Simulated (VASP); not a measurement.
# SrIr2 (Fd-3m) in VASP: notebook

Runs on SrIr2. Level: r2SCAN. Tasks: single point, relaxation of cell and atoms.

Everything below comes from runs of VASP 6.6.1. Logs are shortened: lines on timing, memory, paths and dates and some standing lists are left out, and cuts for length are marked.

### Step 1. The cell of the first run

Symmetry: Fd-3m, No. 227, cubic system. Conventional cell: a = 7.773 Å, b = 7.773 Å, c = 7.773 Å, α = 90.00°, β = 90.00°, γ = 90.00°. Within 4.2 Å of Sr (site symmetry -43m) lie 12 Ir at 3.22 Å and 4 Sr at 3.37 Å. Ir (site symmetry -3m) has 6 Ir at 2.75 Å and 6 Sr at 3.22 Å within 3.6 Å.

### Step 2. Single point, r2SCAN (19.57 Å³/atom)

Input file POSCAR:

```
SrIr2
1.0
    0.0000000000      3.8864567455      3.8864567455
    3.8864567455      0.0000000000      3.8864567455
    3.8864567455      3.8864567455      0.0000000000
Sr Ir
2 4
Direct
    0.0000000000      0.0000000000      0.0000000000
    0.2500000000      0.2500000000      0.2500000000
    0.6250000000      0.6250000000      0.6250000000
    0.1250000000      0.6250000000      0.6250000000
    0.6250000000      0.6250000000      0.1250000000
    0.6250000000      0.1250000000      0.6250000000
```

Input file INCAR.step1:

```
SYSTEM = SrIr2
PREC     = Accurate       ! precision mode
ENCUT    = 520            ! plane-wave cutoff, eV
ISMEAR   = 0              ! smearing method
SIGMA    = 0.1            ! smearing width, eV
LREAL    = .False.        ! projectors in reciprocal space
LASPH    = .True.         ! aspherical terms in the spheres
NELM     = 100            ! most SCF steps
NBANDS   = 37             ! bands
GGA      = PE             ! functional
ALGO     = Normal         ! electronic algorithm
EDIFF    = 1E-4           ! SCF threshold, eV
LWAVE    = .True.         ! write WAVECAR
LCHARG   = .False.        ! write CHGCAR
```

Input file INCAR.step2:

```
SYSTEM = SrIr2
PREC     = Accurate       ! precision mode
ENCUT    = 520            ! plane-wave cutoff, eV
EDIFF    = 1E-6           ! SCF threshold, eV
ISMEAR   = 0              ! smearing method
SIGMA    = 0.1            ! smearing width, eV
LREAL    = .False.        ! projectors in reciprocal space
LASPH    = .True.         ! aspherical terms in the spheres
NELM     = 100            ! most SCF steps
ALGO     = Normal         ! electronic algorithm
ISIF     = 2              ! what is computed and relaxed
LWAVE    = .False.        ! write WAVECAR
LCHARG   = .False.        ! write CHGCAR
METAGGA  = R2SCAN         ! meta-GGA
LMIXTAU  = .True.       
NBANDS   = 37             ! bands
ISTART   = 1
```

Input file KPOINTS:

```
regular mesh
0
Gamma
  8 8 8
  0 0 0
```

Potentials or basis: VASP PAW PBE potentials, release 64 (Sr_sv, Ir).

Run with:

```sh
$ cat potpaw_PBE.64/Sr_sv/POTCAR potpaw_PBE.64/Ir/POTCAR > POTCAR
$ cp INCAR.step1 INCAR
$ mpirun -np 1 vasp_std > vasp.out
$ cp INCAR.step2 INCAR
$ mpirun -np 1 vasp_std > vasp.out
```

OUTCAR:

```text
SYSTEM = SrIr2
   PREC = Accurate
   ENCUT = 520
   EDIFF = 1E-6
   ISMEAR = 0
   LREAL = .False.
   LASPH = .True.
   NELM = 100
   ISIF = 2
   METAGGA = R2SCAN
   ISTART = 1

 ion  position               nearest neighbor table
   1  0.000  0.000  0.000-   3 3.22   5 3.22   6 3.22   3 3.22   4 3.22   5 3.22   3 3.22   4 3.22
                             6 3.22   4 3.22   5 3.22   6 3.22   2 3.37   2 3.37   2 3.37   2 3.37
   2  0.250  0.250  0.250-   4 3.22   5 3.22   6 3.22   3 3.22   4 3.22   6 3.22   3 3.22   4 3.22
                             5 3.22   3 3.22   5 3.22   6 3.22   1 3.37   1 3.37   1 3.37   1 3.37
   3  0.625  0.625  0.625-   4 2.75   5 2.75   6 2.75   5 2.75   6 2.75   4 2.75   1 3.22   2 3.22
                             1 3.22   2 3.22   1 3.22   2 3.22
   4  0.125  0.625  0.625-   3 2.75   5 2.75   6 2.75   3 2.75   5 2.75   6 2.75   2 3.22   1 3.22
                             1 3.22   2 3.22   2 3.22   1 3.22
   5  0.625  0.625  0.125-   3 2.75   3 2.75   4 2.75   6 2.75   6 2.75   4 2.75   1 3.22   2 3.22
                             1 3.22   2 3.22   1 3.22   2 3.22
   6  0.625  0.125  0.625-   3 2.75   5 2.75   3 2.75   4 2.75   5 2.75   4 2.75   2 3.22   1 3.22
                             2 3.22   2 3.22   1 3.22   1 3.22

  LATTYP: Found a face centered cubic cell.
 ALAT       =     7.7729134910

  Lattice vectors:

 A1 = (   0.0000000000,   3.8864567455,   3.8864567455)
 A2 = (   3.8864567455,   0.0000000000,   3.8864567455)
 A3 = (   3.8864567455,   3.8864567455,   0.0000000000)

Analysis of symmetry for initial positions (statically):
=====================================================================
 Subroutine PRICEL returns:
 Original cell was already a primitive cell.

 Routine SETGRP: Setting up the symmetry group for a
 face centered cubic supercell.

 Subroutine GETGRP returns: Found 48 space group operations
 (whereof 24 operations were pure point group operations)
 out of a pool of 48 trial point group operations.

The static configuration has the point symmetry T_d .
 The point group associated with its full space group is O_h .

Analysis of symmetry for dynamics (positions and initial velocities):
=====================================================================
 Subroutine PRICEL returns:
 Original cell was already a primitive cell.

 Routine SETGRP: Setting up the symmetry group for a
 face centered cubic supercell.

 Subroutine GETGRP returns: Found 48 space group operations
 (whereof 24 operations were pure point group operations)
 out of a pool of 48 trial point group operations.

The dynamic configuration has the point symmetry T_d .
 The point group associated with its full space group is O_h .

 Subroutine INISYM returns: Found 48 space group operations
 (whereof 24 operations are pure point group operations),
 and found     1 'primitive' translations

----------------------------------------------------------------------------------------

                                     Primitive cell

  volume of cell :     117.4063

  direct lattice vectors                    reciprocal lattice vectors
     0.000000000  3.886456745  3.886456745    -0.128651889  0.128651889  0.128651889
     3.886456745  0.000000000  3.886456745     0.128651889 -0.128651889  0.128651889
     3.886456745  3.886456745  0.000000000     0.128651889  0.128651889 -0.128651889

  length of vectors
     5.496279839  5.496279839  5.496279839     0.222831607  0.222831607  0.222831607

  position of ions in fractional coordinates (direct lattice)
     0.000000000  0.000000000  0.000000000
     0.250000000  0.250000000  0.250000000
     0.625000000  0.625000000  0.625000000
     0.125000000  0.625000000  0.625000000
     0.625000000  0.625000000  0.125000000
     0.625000000  0.125000000  0.625000000

  ion indices of the primitive-cell ions
   primitive index   ion index
                 1           1
                 2           2
                 3           3
                 4           4
                 5           5
                 6           6

----------------------------------------------------------------------------------------

 KPOINTS: regular mesh

Automatic generation of k-mesh.
 Grid dimensions read from file:
 generate k-points for:    8    8    8

 Generating k-lattice:

  Cartesian coordinates                     Fractional coordinates (reciprocal lattice)
    -0.016081486  0.016081486  0.016081486     0.125000000  0.000000000  0.000000000
     0.016081486 -0.016081486  0.016081486     0.000000000  0.125000000  0.000000000
     0.016081486  0.016081486 -0.016081486     0.000000000  0.000000000  0.125000000

  Length of vectors
     0.027853951  0.027853951  0.027853951

  Shift w.r.t. Gamma in fractional coordinates (k-lattice)
     0.000000000  0.000000000  0.000000000

 Subroutine IBZKPT returns following result:
 ===========================================

 Found     29 irreducible k-points:

 Following reciprocal coordinates:
            Coordinates               Weight
  0.000000  0.000000  0.000000      1.000000
  0.125000  0.000000  0.000000      8.000000
  0.250000  0.000000  0.000000      8.000000
  0.375000  0.000000  0.000000      8.000000
  0.500000  0.000000  0.000000      4.000000
  0.125000  0.125000  0.000000      6.000000
[... 16 lines left out ...]
  0.500000  0.250000  0.125000     48.000000
 -0.375000  0.250000  0.125000     24.000000
 [... further k-points ...]
   k-points           NKPTS =     29   k-points in BZ     NKDIM =     29   number of bands    NBANDS=     37
   number of dos      NEDOS =    301   number of ions     NIONS =      6
   total plane-waves  NPLWV =  74088
   dimension x,y,z NGX =    42 NGY =   42 NGZ =   42
   dimension x,y,z NGXF=    84 NGYF=   84 NGZF=   84
   ions per type =               2   4
   NGX,Y,Z   is equivalent  to a cutoff of  12.70, 12.70, 12.70 a.u.
   NGXF,Y,Z  is equivalent  to a cutoff of  25.41, 25.41, 25.41 a.u.
 SYSTEM =  SrIr2
   PREC   = accura    normal or accurate (medium, high low for compatibility)
   ISTART =      1    job   : 0-new  1-cont  2-samecut
   ICHARG =      0    charge: 1-file 2-atom 10-const
   ISPIN  =      1    spin polarized calculation?
   LNONCOLLINEAR =      F non collinear calculations
   LSORBIT =      F    spin-orbit coupling
   LASPH  =      T    aspherical Exc in radial PAW
   ENCUT  =  520.0 eV  38.22 Ry    6.18 a.u.  10.22 10.22 10.22*2*pi/ulx,y,z
   NELM   =    100;   NELMIN=  2; NELMDL=  0     # of ELM steps
   EDIFF  = 0.1E-05   stopping-criterion for ELM
   LREAL  =      F    real-space projection
   EDIFFG = 0.1E-04   stopping-criterion for IOM
   NSW    =      0    number of steps for IOM
   IBRION =     -1    ionic relax: 0-MD 1-quasi-New 2-CG
   NFREE  =      0    steps in history (QN), initial steepest desc. (CG)
   ISIF   =      2    stress and relaxation
   ISYM   =      2    0-nonsym 1-usesym 2-fastsym
   POTIM  = 0.5000    time-step for ionic-motion
   TEBEG  =    0.0;   TEEND  =   0.0 temperature during run
   PSTRESS=    0.0 pullay stress
   NELECT =      56.0000    total number of electrons
   NUPDOWN=      -1.0000    fix difference up-down
   EMIN   =  10.00;   EMAX   =-10.00  energy-range for DOS
   EFERMI =   0.00;   METHOD = LEGACY
   ISMEAR =     0;   SIGMA  =   0.10  broadening in eV -4-tet -1-fermi 0-gaus
   EFERMI_NEDOS =   21; number of points for ismear=-14 and -15
   IALGO  =     38    algorithm
   IMIX   =      4    mixing-type and parameters
     AMIX     =   0.40;   BMIX     =  1.00
     AMIX_MAG =   1.60;   BMIX_MAG =  1.00
  volume/ion in A,a.u.               =      19.57       132.05
  Fermi-wavevector in a.u.,A,eV,Ry     =   1.279107  2.417162 22.260705  1.636116
  Thomas-Fermi vector in A             =   2.411612
   LORBIT       =      0    0 simple, 1 ext, 2 COOP (PROOUT), +10 PAW based schemes
   METAGGA = R2SCAN    functional components
   LHFCALC =     F    Hartree Fock is set to
   AEXX    =    0.0000 exact exchange contribution
   IVDW    =     0    specifies the selected vdW correction
   LEPSILON=     F    determine dielectric tensor
   LRPA    =     F    only Hartree local field effects (RPA)
 non-spin polarized calculation
 Gauss-broadening in eV      SIGMA  =   0.10
  energy-cutoff  :      520.00
  volume of cell :      117.41
 maximum number of plane-waves:      3180
 NGX is ok and might be reduce to    42
   NGX = 21   NGY = 21   NGZ = 21

 number of electron      56.0000002 magnetization

 Free energy of the ion-electron system (eV)
  ---------------------------------------------------
  ext. energy  EPLUGINS =         0.00000000
  ---------------------------------------------------
  free energy    TOTEN  =      -241.69552391 eV

  energy without entropy =     -241.66252839  energy(sigma->0) =     -241.67902615

 E-fermi :   5.6718     XC(G=0): -12.5653

 val. band max:        5.6571565164   @ k =  -0.3750   0.3750   0.0000
 cond. band min:       5.6753339528   @ k =   0.5000   0.0000   0.0000
 fundamental gap:      0.0181774364
 Fermi energy:         5.6718258367

 k-point     1 :       0.0000    0.0000    0.0000
  band No.  band energies     occupation
      1     -29.9282      2.00000
      2     -29.7416      2.00000
      3     -11.6502      2.00000
      4     -11.6502      2.00000
      5     -11.6502      2.00000
      6     -11.1707      2.00000
[... 29 lines left out ...]
     36      10.5408      0.00000
     37      10.5408      0.00000

 k-point     2 :       0.1250    0.0000    0.0000
  band No.  band energies     occupation
      1     -29.9227      2.00000
      2     -29.7470      2.00000
      3     -11.6563      2.00000
      4     -11.6563      2.00000
      5     -11.6466      2.00000
      6     -11.1833      2.00000
[... 29 lines left out ...]
     36      10.4228      0.00000
     37      10.4228      0.00000
[... 838 lines left out ...]
     36       9.9784      0.00000
     37      10.2101      0.00000

 k-point    24 :      -0.3750    0.2500    0.1250
  band No.  band energies     occupation
      1     -29.8665      2.00000
      2     -29.8022      2.00000
      3     -11.7870      2.00000
      4     -11.7160      2.00000
      5     -11.5531      2.00000
      6     -11.2782      2.00000
[... 29 lines left out ...]
     36       9.9621      0.00000
     37      10.7621      0.00000

 [... further k-points ...]

------------------------ aborting loop because EDIFF is reached ----------------------------------------

  FORCE on cell =-STRESS in cart. coord.  units (eV):
  Direction    XX          YY          ZZ          XY          YZ          ZX
  --------------------------------------------------------------------------------------
  -------------------------------------------------------------------------------------
  Total       -2.7157905     -2.7157905     -2.7157905      0.0000000      0.0000000      0.0000000
  in kB      -37.0608467    -37.0608467    -37.0608467      0.0000000      0.0000000      0.0000000
  external PRESSURE =     -37.0608467 kB  Pullay stress =       0.0000000 kB

 VOLUME and BASIS-vectors are now :
 -----------------------------------------------------------------------------
  energy-cutoff  :      520.00
  volume of cell :      117.41
      direct lattice vectors                 reciprocal lattice vectors
     0.000000000  3.886456745  3.886456745    -0.128651889  0.128651889  0.128651889
     3.886456745  0.000000000  3.886456745     0.128651889 -0.128651889  0.128651889
     3.886456745  3.886456745  0.000000000     0.128651889  0.128651889 -0.128651889

 POSITION                                       TOTAL-FORCE (eV/Angst)
 -----------------------------------------------------------------------------------
      0.00000      0.00000      0.00000        -0.000000     -0.000000     -0.000000
      1.94323      1.94323      1.94323         0.000000      0.000000      0.000000
      4.85807      4.85807      4.85807         0.000000     -0.000000      0.000000
      4.85807      2.91484      2.91484         0.000000     -0.000000      0.000000
      2.91484      2.91484      4.85807         0.000000     -0.000000      0.000000
      2.91484      4.85807      2.91484         0.000000     -0.000000      0.000000
 -----------------------------------------------------------------------------------
    total drift:                                0.000000      0.000000      0.000000

  FREE ENERGIE OF THE ION-ELECTRON SYSTEM (eV)
  ---------------------------------------------------
  free  energy   TOTEN  =      -241.6955239129 eV

  energy  without entropy=     -241.6625283868  energy(sigma->0) =     -241.67902615
```

It took 19 min on 1 thread of Intel Xeon 8259CL, shared host; peak memory 0.34 GiB.

Results:

| Property | Result |
| --- | --- |
| Free energy | -241.6955 eV |
| Pressure | -3.7 GPa |
| Band gap on the k mesh | zero (bands 28 and 29 overlap by 1.24 eV) |

Caveat: the cell stands under tension; the PAW data sets were made with another functional, which shifts forces and pressure a little; spin-orbit coupling is left out, which moves the levels of the heavy elements.

(Part 1 of 3 ends here.)

The gap in the log of VASP goes by the Fermi energy; the results here count the filled bands.